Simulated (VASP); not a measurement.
# NaNiO2: magnetic orders, part 2 of 3

Wanted: the lowest of several collinear orders of NaNiO2. The start is a cell from a database of measured crystal structures.

VASP 6.6.1, plane waves and PAW; the level of theory is named at each step.

So far, largest spin moment in the PAW sphere (μB): step 2 (magnetic order, 4 atoms, start order ferro) 1.23.

## 3. Magnetic order, 8 atoms, start order antiferro q=(0,1/2,0)

This step: PBE, DFT+U (Ni d 6 eV), spin-polarised, from moments of both signs; plane waves and PAW (Na_pv, Ni, O) (VASP 6.6.1).

System of this step: NaNiO2. It takes space group C2/m (No. 12, monoclinic). Conventional cell: a = 5.330 Å, b = 2.860 Å, c = 5.590 Å, α = 90.00°, β = 110.50°, γ = 90.00°. Nearest to Na lie 6 O at 2.29 to 2.34 Å. Nearest to Ni lie 6 O at 1.95 to 2.17 Å. Nearest to O lie 3 Ni at 1.95 to 2.17 Å and 3 Na at 2.29 to 2.34 Å. Farther neighbours and most contacts between anions are not listed.

INCAR

```
SYSTEM = NaNiO2
PREC = Accurate
ENCUT = 480
EDIFF = 1E-06
NELM = 150
ISMEAR = -1
SIGMA = 0.05
LREAL = .FALSE.
ALGO = Normal
GGA = PE
NBANDS = 38
ISPIN = 2
MAGMOM = 0 0 2 -2 0 0 0 0
LDAU = .TRUE.
LDAUTYPE = 2
LDAUL = -1 2 -1
LDAUU = 0 6 0
LDAUJ = 0 0 0
LDAUPRINT = 1
LASPH = .TRUE.
LMAXMIX = 4
LORBIT = 11
LWAVE = .FALSE.
LCHARG = .TRUE.
KPAR = 4
AMIX = 0.2
BMIX = 1E-04
AMIX_MAG = 0.8
BMIX_MAG = 1E-04
```

POSCAR

```
NaNiO2
1.0
    2.6650000000     -1.4300000000      0.0000000000
    5.3300000000      2.8600000000      0.0000000000
   -1.9576592612      0.0000000000      5.2359975379
Na Ni O
2 2 4
Direct
    0.5000000000      0.2500000000      0.5000000000
    0.5000000000      0.7500000000      0.5000000000
    0.0000000000      0.0000000000      0.0000000000
    0.0000000000      0.5000000000      0.0000000000
    0.2780000000      0.1390000000      0.7950000000
    0.2780000000      0.6390000000      0.7950000000
    0.7220000000      0.3610000000      0.2050000000
    0.7220000000      0.8610000000      0.2050000000
```

KPOINTS

```
Automatic mesh
0
Gamma
12 6 6
0 0 0
```

PAW data sets: Na_pv, Ni and O (PBE family, release 64).

Run with:

```console
> mpirun -np 4 vasp_std
```

The log of the run:

```text
[banner, memory and clock lines left out]
running    4 mpi-ranks, on    1 nodes
 distrk:  each k-point on    1 cores,    4 groups
 distr:  one band on    1 cores,    1 groups

 POSCAR found type information on POSCAR NaNiO
 POSCAR found :  3 types and       8 ions
 LDA part: xc-table for (Slater+PW92), standard interpolation
|                                                                             |
|           W    W    AA    RRRRR   N    N  II  N    N   GGGG   !!!           |
|           W    W   A  A   R    R  NN   N  II  NN   N  G    G  !!!           |
|           W    W  A    A  R    R  N N  N  II  N N  N  G       !!!           |
|           W WW W  AAAAAA  RRRRR   N  N N  II  N  N N  G  GGG   !            |
|           WW  WW  A    A  R   R   N   NN  II  N   NN  G    G                |
|           W    W  A    A  R    R  N    N  II  N    N   GGGG   !!!           |
|                                                                             |
|     Your reciprocal lattice and k-lattice belong to different lattice       |
|     classes:                                                                |
|                                                                             |
|        The reciprocal lattice is triclinic,                                 |
|        whereas your k-lattice is base-centered monoclinic.                  |
|                                                                             |
|     Results are often still useful ...                                      |
|                                                                             |

 POSCAR, INCAR and KPOINTS ok, starting setup
 FFT: planning ... GRIDC
 FFT: planning ... GRID_SOFT
 FFT: planning ... GRID
 WAVECAR not read
 entering main loop
       N       E                     dE             d eps       ncg     rms          rms(c)
DAV:   1     0.677996590446E+03    0.67800E+03   -0.27197E+04 33756   0.194E+03
DAV:   2     0.581292228173E+02   -0.61987E+03   -0.58565E+03 35182   0.509E+02
DAV:   3    -0.421431132491E+02   -0.10027E+03   -0.97712E+02 37578   0.205E+02
DAV:   4    -0.471287279541E+02   -0.49856E+01   -0.49507E+01 38342   0.478E+01
DAV:   5    -0.472401275447E+02   -0.11140E+00   -0.11134E+00 37838   0.733E+00    0.373E+01
DAV:   6    -0.339923540847E+02    0.13248E+02   -0.33957E+01 48940   0.932E+01    0.280E+01
DAV:   7    -0.357424919861E+02   -0.17501E+01   -0.85752E+00 41340   0.251E+01    0.178E+01
DAV:   8    -0.363963197785E+02   -0.65383E+00   -0.12146E+00 43598   0.213E+01    0.111E+01
DAV:   9    -0.370284785282E+02   -0.63216E+00   -0.89805E-01 49574   0.191E+01    0.636E+00
DAV:  10    -0.372573094692E+02   -0.22883E+00   -0.40549E-01 42104   0.827E+00    0.414E+00
DAV:  11    -0.373675378729E+02   -0.11023E+00   -0.14777E-01 47078   0.948E+00    0.160E+00
DAV:  12    -0.373868235767E+02   -0.19286E-01   -0.11744E-01 43078   0.301E+00    0.110E+00
DAV:  13    -0.373882017587E+02   -0.13782E-02   -0.15971E-02 47806   0.187E+00    0.520E-01
DAV:  14    -0.373914587172E+02   -0.32570E-02   -0.53493E-03 49132   0.131E+00    0.197E-01
DAV:  15    -0.373917108480E+02   -0.25213E-03   -0.22925E-03 46162   0.500E-01    0.149E-01
DAV:  16    -0.373918885602E+02   -0.17771E-03   -0.90711E-04 46102   0.323E-01    0.622E-02
DAV:  17    -0.373919836071E+02   -0.95047E-04   -0.13627E-04 53072   0.130E-01    0.420E-02
DAV:  18    -0.373920651613E+02   -0.81554E-04   -0.13119E-04 55638   0.145E-01    0.230E-02
DAV:  19    -0.373920951930E+02   -0.30032E-04   -0.42871E-05 47570   0.699E-02    0.188E-02
DAV:  20    -0.373921197194E+02   -0.24526E-04   -0.27653E-05 43470   0.630E-02    0.148E-02
DAV:  21    -0.373921464959E+02   -0.26777E-04   -0.52848E-05 47722   0.897E-02    0.127E-02
DAV:  22    -0.373921621688E+02   -0.15673E-04   -0.40833E-05 47196   0.775E-02    0.714E-03
DAV:  23    -0.373921681141E+02   -0.59452E-05   -0.11139E-05 40674   0.382E-02    0.577E-03
DAV:  24    -0.373921732258E+02   -0.51117E-05   -0.17733E-05 38048   0.544E-02    0.414E-03
DAV:  25    -0.373921753795E+02   -0.21538E-05   -0.85170E-06 36814   0.316E-02    0.321E-03
DAV:  26    -0.373921761904E+02   -0.81089E-06   -0.23897E-06 25896   0.189E-02
   1 F= -.37392176E+02 E0= -.37391572E+02  d E =-.120778E-02  mag=     0.0000
```

Wall time 24 min (4 MPI ranks of AMD EPYC 7R13 (Zen 3), shared host); peak memory 3.4 GiB.

Parts of OUTCAR (step 3):

```text
  LATTYP: Found a triclinic cell.
 ALAT       =     5.0503786987
 B/A-ratio  =     1.6230217225
 C/A-ratio  =     1.3569906912
 COS(alpha) =     0.0078843935
 COS(beta)  =     0.6141448890
 COS(gamma) =     0.7421612625

 Subroutine GETGRP returns: Found  2 space group operations
 (whereof  2 operations were pure point group operations)

The static configuration has the point symmetry S_2 .

 Found    220 irreducible k-points:

   k-points           NKPTS =    220   k-points in BZ     NKDIM =    220   number of bands    NBANDS=     38

   dimension x,y,z NGX =    24 NGY =   48 NGZ =   40
   dimension x,y,z NGXF=    48 NGYF=   96 NGZF=   80

   ENCUT  =  480.0 eV  35.28 Ry    5.94 a.u.   5.40 10.81  9.99*2*pi/ulx,y,z

   NELECT =      58.0000    total number of electrons

atom =   3  type =  2  l = 2

 onsite density matrix

spin component  1

  0.8995 -0.1281  0.0031 -0.0016 -0.0012
 -0.1281  0.7945  0.0050 -0.0032 -0.0015
  0.0031  0.0050  0.9864  0.0048  0.0009
 -0.0016 -0.0032  0.0048  1.0124 -0.0222
 -0.0012 -0.0015  0.0009 -0.0222  1.0098

spin component  2

  0.7846 -0.2877 -0.0041  0.0040 -0.0001
 -0.2877  0.5689 -0.0068  0.0010  0.0046
 -0.0041 -0.0068  0.9824 -0.0341  0.0332
  0.0040  0.0010 -0.0341  0.5109  0.3804
 -0.0001  0.0046  0.0332  0.3804  0.6857

 occupancies and eigenvectors

  o =  0.2051  v =  0.0000  0.0000  0.0000  0.0000  0.0000  0.0029 -0.0046 -0.0609 -0.7806  0.6221      0.0000  0.0000  0.0000  0.0000  0.0000  0.0000  0.0000  0.0000  0.0000  0.0000
  o =  0.3694  v =  0.0000  0.0000  0.0000  0.0000  0.0000 -0.5696 -0.8218 -0.0127  0.0072  0.0044      0.0000  0.0000  0.0000  0.0000  0.0000  0.0000  0.0000  0.0000  0.0000  0.0000
  o =  0.7084  v =  0.5571  0.8301 -0.0213  0.0125  0.0073  0.0000  0.0000  0.0000  0.0000  0.0000      0.0000  0.0000  0.0000  0.0000  0.0000  0.0000  0.0000  0.0000  0.0000  0.0000
  o =  0.9819  v =  0.0000  0.0000  0.0000  0.0000  0.0000 -0.1937  0.1164  0.7897 -0.3927 -0.4137      0.0000  0.0000  0.0000  0.0000  0.0000  0.0000  0.0000  0.0000  0.0000  0.0000
  o =  0.9836  v =  0.1287 -0.0559  0.8033 -0.4300 -0.3876  0.0000  0.0000  0.0000  0.0000  0.0000      0.0000  0.0000  0.0000  0.0000  0.0000  0.0000  0.0000  0.0000  0.0000  0.0000
  o =  0.9841  v =  0.0000  0.0000  0.0000  0.0000  0.0000  0.7985 -0.5575  0.1989 -0.0739 -0.0810      0.0000  0.0000  0.0000  0.0000  0.0000  0.0000  0.0000  0.0000  0.0000  0.0000
  o =  0.9855  v =  0.8204 -0.5548 -0.1141  0.0522  0.0581  0.0000  0.0000  0.0000  0.0000  0.0000      0.0000  0.0000  0.0000  0.0000  0.0000  0.0000  0.0000  0.0000  0.0000  0.0000
  o =  0.9917  v = -0.0030  0.0005 -0.5810 -0.5286 -0.6188  0.0000  0.0000  0.0000  0.0000  0.0000      0.0000  0.0000  0.0000  0.0000  0.0000  0.0000  0.0000  0.0000  0.0000  0.0000
  o =  0.9919  v =  0.0000  0.0000  0.0000  0.0000  0.0000 -0.0223  0.0143  0.5770  0.4806  0.6598      0.0000  0.0000  0.0000  0.0000  0.0000  0.0000  0.0000  0.0000  0.0000  0.0000
  o =  1.0335  v =  0.0055 -0.0071  0.0609  0.7299 -0.6807  0.0000  0.0000  0.0000  0.0000  0.0000      0.0000  0.0000  0.0000  0.0000  0.0000  0.0000  0.0000  0.0000  0.0000  0.0000

atom =   4  type =  2  l = 2

 onsite density matrix

spin component  1

spin component  2

 occupancies and eigenvectors

  o =  0.2051  v =  0.0029 -0.0046 -0.0609 -0.7806  0.6221  0.0000  0.0000  0.0000  0.0000  0.0000      0.0000  0.0000  0.0000  0.0000  0.0000  0.0000  0.0000  0.0000  0.0000  0.0000
  o =  0.3694  v = -0.5696 -0.8218 -0.0127  0.0072  0.0044  0.0000  0.0000  0.0000  0.0000  0.0000      0.0000  0.0000  0.0000  0.0000  0.0000  0.0000  0.0000  0.0000  0.0000  0.0000
  o =  0.7084  v =  0.0000  0.0000  0.0000  0.0000  0.0000  0.5571  0.8301 -0.0213  0.0125  0.0073      0.0000  0.0000  0.0000  0.0000  0.0000  0.0000  0.0000  0.0000  0.0000  0.0000
  o =  0.9819  v = -0.1937  0.1164  0.7897 -0.3927 -0.4137  0.0000  0.0000  0.0000  0.0000  0.0000      0.0000  0.0000  0.0000  0.0000  0.0000  0.0000  0.0000  0.0000  0.0000  0.0000
  o =  0.9836  v =  0.0000  0.0000  0.0000  0.0000  0.0000  0.1287 -0.0559  0.8033 -0.4300 -0.3876      0.0000  0.0000  0.0000  0.0000  0.0000  0.0000  0.0000  0.0000  0.0000  0.0000
  o =  0.9841  v =  0.7985 -0.5575  0.1989 -0.0739 -0.0810  0.0000  0.0000  0.0000  0.0000  0.0000      0.0000  0.0000  0.0000  0.0000  0.0000  0.0000  0.0000  0.0000  0.0000  0.0000
  o =  0.9855  v =  0.0000  0.0000  0.0000  0.0000  0.0000  0.8204 -0.5548 -0.1141  0.0522  0.0581      0.0000  0.0000  0.0000  0.0000  0.0000  0.0000  0.0000  0.0000  0.0000  0.0000
  o =  0.9917  v =  0.0000  0.0000  0.0000  0.0000  0.0000 -0.0030  0.0005 -0.5810 -0.5286 -0.6188      0.0000  0.0000  0.0000  0.0000  0.0000  0.0000  0.0000  0.0000  0.0000  0.0000
  o =  0.9919  v = -0.0223  0.0143  0.5770  0.4806  0.6598  0.0000  0.0000  0.0000  0.0000  0.0000      0.0000  0.0000  0.0000  0.0000  0.0000  0.0000  0.0000  0.0000  0.0000  0.0000
  o =  1.0335  v =  0.0000  0.0000  0.0000  0.0000  0.0000  0.0055 -0.0071  0.0609  0.7299 -0.6807      0.0000  0.0000  0.0000  0.0000  0.0000  0.0000  0.0000  0.0000  0.0000  0.0000

 E-fermi :   3.8799

 spin component 1
 k-point     1 :       0.0000    0.0000    0.0000
  band No.  band energies     occupation
    ...
     25       2.2570      1.00000
     26       2.7185      1.00000
     27       2.9204      1.00000
     28       3.1396      1.00000
     29       3.6613      0.98752
     30       4.6360      0.00000
     31       6.5181      0.00000
     32       7.0351      0.00000
     33       8.6058      0.00000
     34      12.3874      0.00000
    ...

 k-point     2 :       0.0833    0.0000    0.0000
  band No.  band energies     occupation
    ...
     25       2.1708      1.00000
     26       2.6315      1.00000
     27       2.7831      1.00000
     28       3.1399      1.00000
     29       3.5872      0.99714
     30       4.5003      0.00000
     31       6.4210      0.00000
     32       7.0155      0.00000
     33       8.9680      0.00000
     34      12.6833      0.00000
    ...

 k-point     3 :       0.1667    0.0000   -0.0000
  band No.  band energies     occupation
    ...
     25       2.0866      1.00000
     26       2.2051      1.00000
     27       2.7395      1.00000
     28       3.1309      1.00000
     29       3.3963      0.99994
     30       4.2370      0.00079
     31       6.2177      0.00000
     32       7.0080      0.00000
     33       9.8563      0.00000
     34      13.3626      0.00000
    ...

 k-point     4 :       0.2500    0.0000   -0.0000
  band No.  band energies     occupation
    ...
     25       1.8956      1.00000
     26       2.1969      1.00000
     27       2.4966      1.00000
     28       2.9183      1.00000
     29       3.3428      0.99998
     30       4.1467      0.00479
     31       6.1281      0.00000
     32       7.0354      0.00000
     33      10.9555      0.00000
     34      13.1469      0.00000
    ...

  Total       -0.1332515     -1.0899850     -0.7655579      0.0218949      0.0022726     -1.1083255
  in kB       -2.6747922    -21.8795516    -15.3672424      0.4395020      0.0456189    -22.2477049
  external PRESSURE =     -13.3071954 kB  Pullay stress =       0.0000000 kB

  energy-cutoff  :      480.00
  volume of cell :       79.82
      direct lattice vectors                 reciprocal lattice vectors
     2.665000000 -1.430000000  0.000000000     0.187617261 -0.349650350  0.070147219
     5.330000000  2.860000000  0.000000000     0.093808630  0.174825175  0.035073610
    -1.957659261  0.000000000  5.235997538     0.000000000  0.000000000  0.190985575

 POSITION                                       TOTAL-FORCE (eV/Angst)
 -----------------------------------------------------------------------------------
      1.68617      0.00000      2.61800         0.000000      0.000000     -0.000000
      4.35117      1.43000      2.61800         0.000000      0.000000     -0.000000
      0.00000      0.00000      0.00000         0.000000     -0.000000     -0.000000
      2.66500      1.43000      0.00000         0.000000      0.000000     -0.000000
     -0.07460      0.00000      4.16262         0.350545     -0.004331      0.812766
      2.59040      1.43000      4.16262         0.350545     -0.004331      0.812766
      3.44694     -0.00000      1.07338        -0.350545      0.004331     -0.812766
      6.11194      1.43000      1.07338        -0.350545      0.004331     -0.812766
 -----------------------------------------------------------------------------------
    total drift:                                0.000000      0.000000      0.000000

  FREE ENERGIE OF THE ION-ELECTRON SYSTEM (eV)
  ---------------------------------------------------
  free  energy   TOTEN  =       -37.3921761904 eV

  energy  without entropy=      -37.3909684150  energy(sigma->0) =      -37.39157230

 total charge
# of ion       s       p       d       tot
------------------------------------------
    1        0.071   6.013   0.000   6.084
    2        0.071   6.013   0.000   6.084
    3        0.403   0.550   8.206   9.159
    4        0.403   0.550   8.206   9.159
    5        1.567   3.408   0.000   4.976
    6        1.567   3.408   0.000   4.976
    7        1.567   3.408   0.000   4.976
    8        1.567   3.408   0.000   4.976
--------------------------------------------------
tot          7.217  26.758  16.412  50.387

 magnetization (x)
# of ion       s       p       d       tot
------------------------------------------
    1        0.000   0.000   0.000   0.000
    2        0.000   0.000   0.000   0.000
    3        0.010   0.005   1.170   1.185
    4       -0.010  -0.005  -1.170  -1.185
    5        0.004   0.050   0.000   0.053
    6       -0.004  -0.050   0.000  -0.053
    7       -0.004  -0.050   0.000  -0.053
    8        0.004   0.050   0.000   0.053
--------------------------------------------------
tot          0.000   0.000   0.000   0.000

[... 6 further parts left out ...]
```

The magnetic state follows from one typed start and may not be the lowest.

Numbers from this step:

| Property | Result |
| --- | --- |
| electrons | 58 |
| free energy (TOTEN) | -37.39 eV |
| energy at zero smearing | -37.39 eV |
| Fermi energy | 3.880 eV |
| gap on the k-mesh | 0.3165 eV |
| least direct gap on the k-mesh | 0.7031 eV |

Spin moment in the PAW sphere by atom:

```
atom  spin moment in the PAW sphere (μB)
 Na1                                0.00
 Na2                                0.00
 Ni3                                1.19
 Ni4                               -1.19
  O5                                0.05
  O6                               -0.05
  O7                               -0.05
  O8                                0.05
```

Force by atom:

```
atom  x (eV/Å)  y (eV/Å)  z (eV/Å)   size
 Na1     0.000     0.000     0.000  0.000
 Na2     0.000     0.000     0.000  0.000
 Ni3     0.000     0.000     0.000  0.000
 Ni4     0.000     0.000     0.000  0.000
  O5     0.351    -0.004     0.813  0.885
  O6     0.351    -0.004     0.813  0.885
  O7    -0.351     0.004    -0.813  0.885
  O8    -0.351     0.004    -0.813  0.885
```

Spin density in the bc plane at fractional x = 0.000, with atoms of Ni within 0.2 Å of it.

Ten even steps from '_' (-1.9 e/Å³) to '@' (1.9 e/Å³), each cell a mean:
```
%%##++========::....========++++%%
++++========================++++++
++================================
======================++++========
==================================
==================================
==================================
==================================
==================================
==================================
==========++======================
==========++======================
++++++==========================++
##**++========--::----========++##
@@##++========::____--======++++%%
```
Columns run along b (6.0 Å), rows up along c (5.6 Å). Atoms in or near the plane, at fractional coordinates: Ni at (0.00, 0.00), Ni at (0.50, 0.00).

Valence density in the bc plane at fractional x = 0.000, with atoms of Ni within 0.2 Å of it. It is the smooth field of the valence electrons, not physical close to the nuclei.

Values in units of 1e0 e/Å³, 8 rows by 16 columns, each cell a mean:
```
5.3 1.6 0.4 0.3 0.3 0.4 1.7 5.3 5.2 1.7 0.4 0.3 0.3 0.4 1.6 5.4
0.2 0.3 0.6 1.0 0.8 0.4 0.3 0.3 0.3 0.3 0.6 1.0 0.8 0.4 0.3 0.3
0.1 0.2 0.4 0.5 0.3 0.1 0.1 0.1 0.1 0.2 0.4 0.5 0.3 0.1 0.1 0.1
0.0 0.1 0.1 0.1 0.1 0.0 0.0 0.0 0.0 0.1 0.1 0.1 0.1 0.0 0.0 0.0
0.0 0.0 0.0 0.1 0.1 0.2 0.1 0.1 0.0 0.0 0.0 0.1 0.1 0.2 0.1 0.1
0.1 0.1 0.1 0.3 0.6 0.7 0.4 0.2 0.1 0.1 0.1 0.3 0.6 0.7 0.4 0.2
0.9 0.7 0.4 0.6 0.8 0.7 0.4 0.4 0.8 0.7 0.4 0.6 0.8 0.7 0.4 0.4
9.4 4.6 0.8 0.3 0.2 0.3 1.3 5.8 9.1 4.7 0.8 0.3 0.2 0.3 1.2 5.7
```
Columns run along b (6.0 Å), rows up along c (5.6 Å). Atoms in or near the plane, at fractional coordinates: Ni at (0.00, 0.00), Ni at (0.50, 0.00).

The largest moment at the end is 1.19 μB, and the moments of the cell sum to 0.00 μB.

(Part 2 of 3 ends here.)

[Lines on the potential files, build, host, timing and source positions are cut from VASP's logs without a mark.]

[Logs are printed without paths, hosts, clocks, repeated set-up lines and the standing remarks that a program may print on its own settings, such as how far it seeks lower states.]

[Hosts, paths, dates, database ids (printed as entryN), source tags and the programs' standing remarks are cut or masked in the printed files.]

[Runs that stopped without an error message from VASP are left out.]

[In band tables of VASP the shares of atoms and orbitals are scaled to a sum of 1 inside the atoms' spheres.]
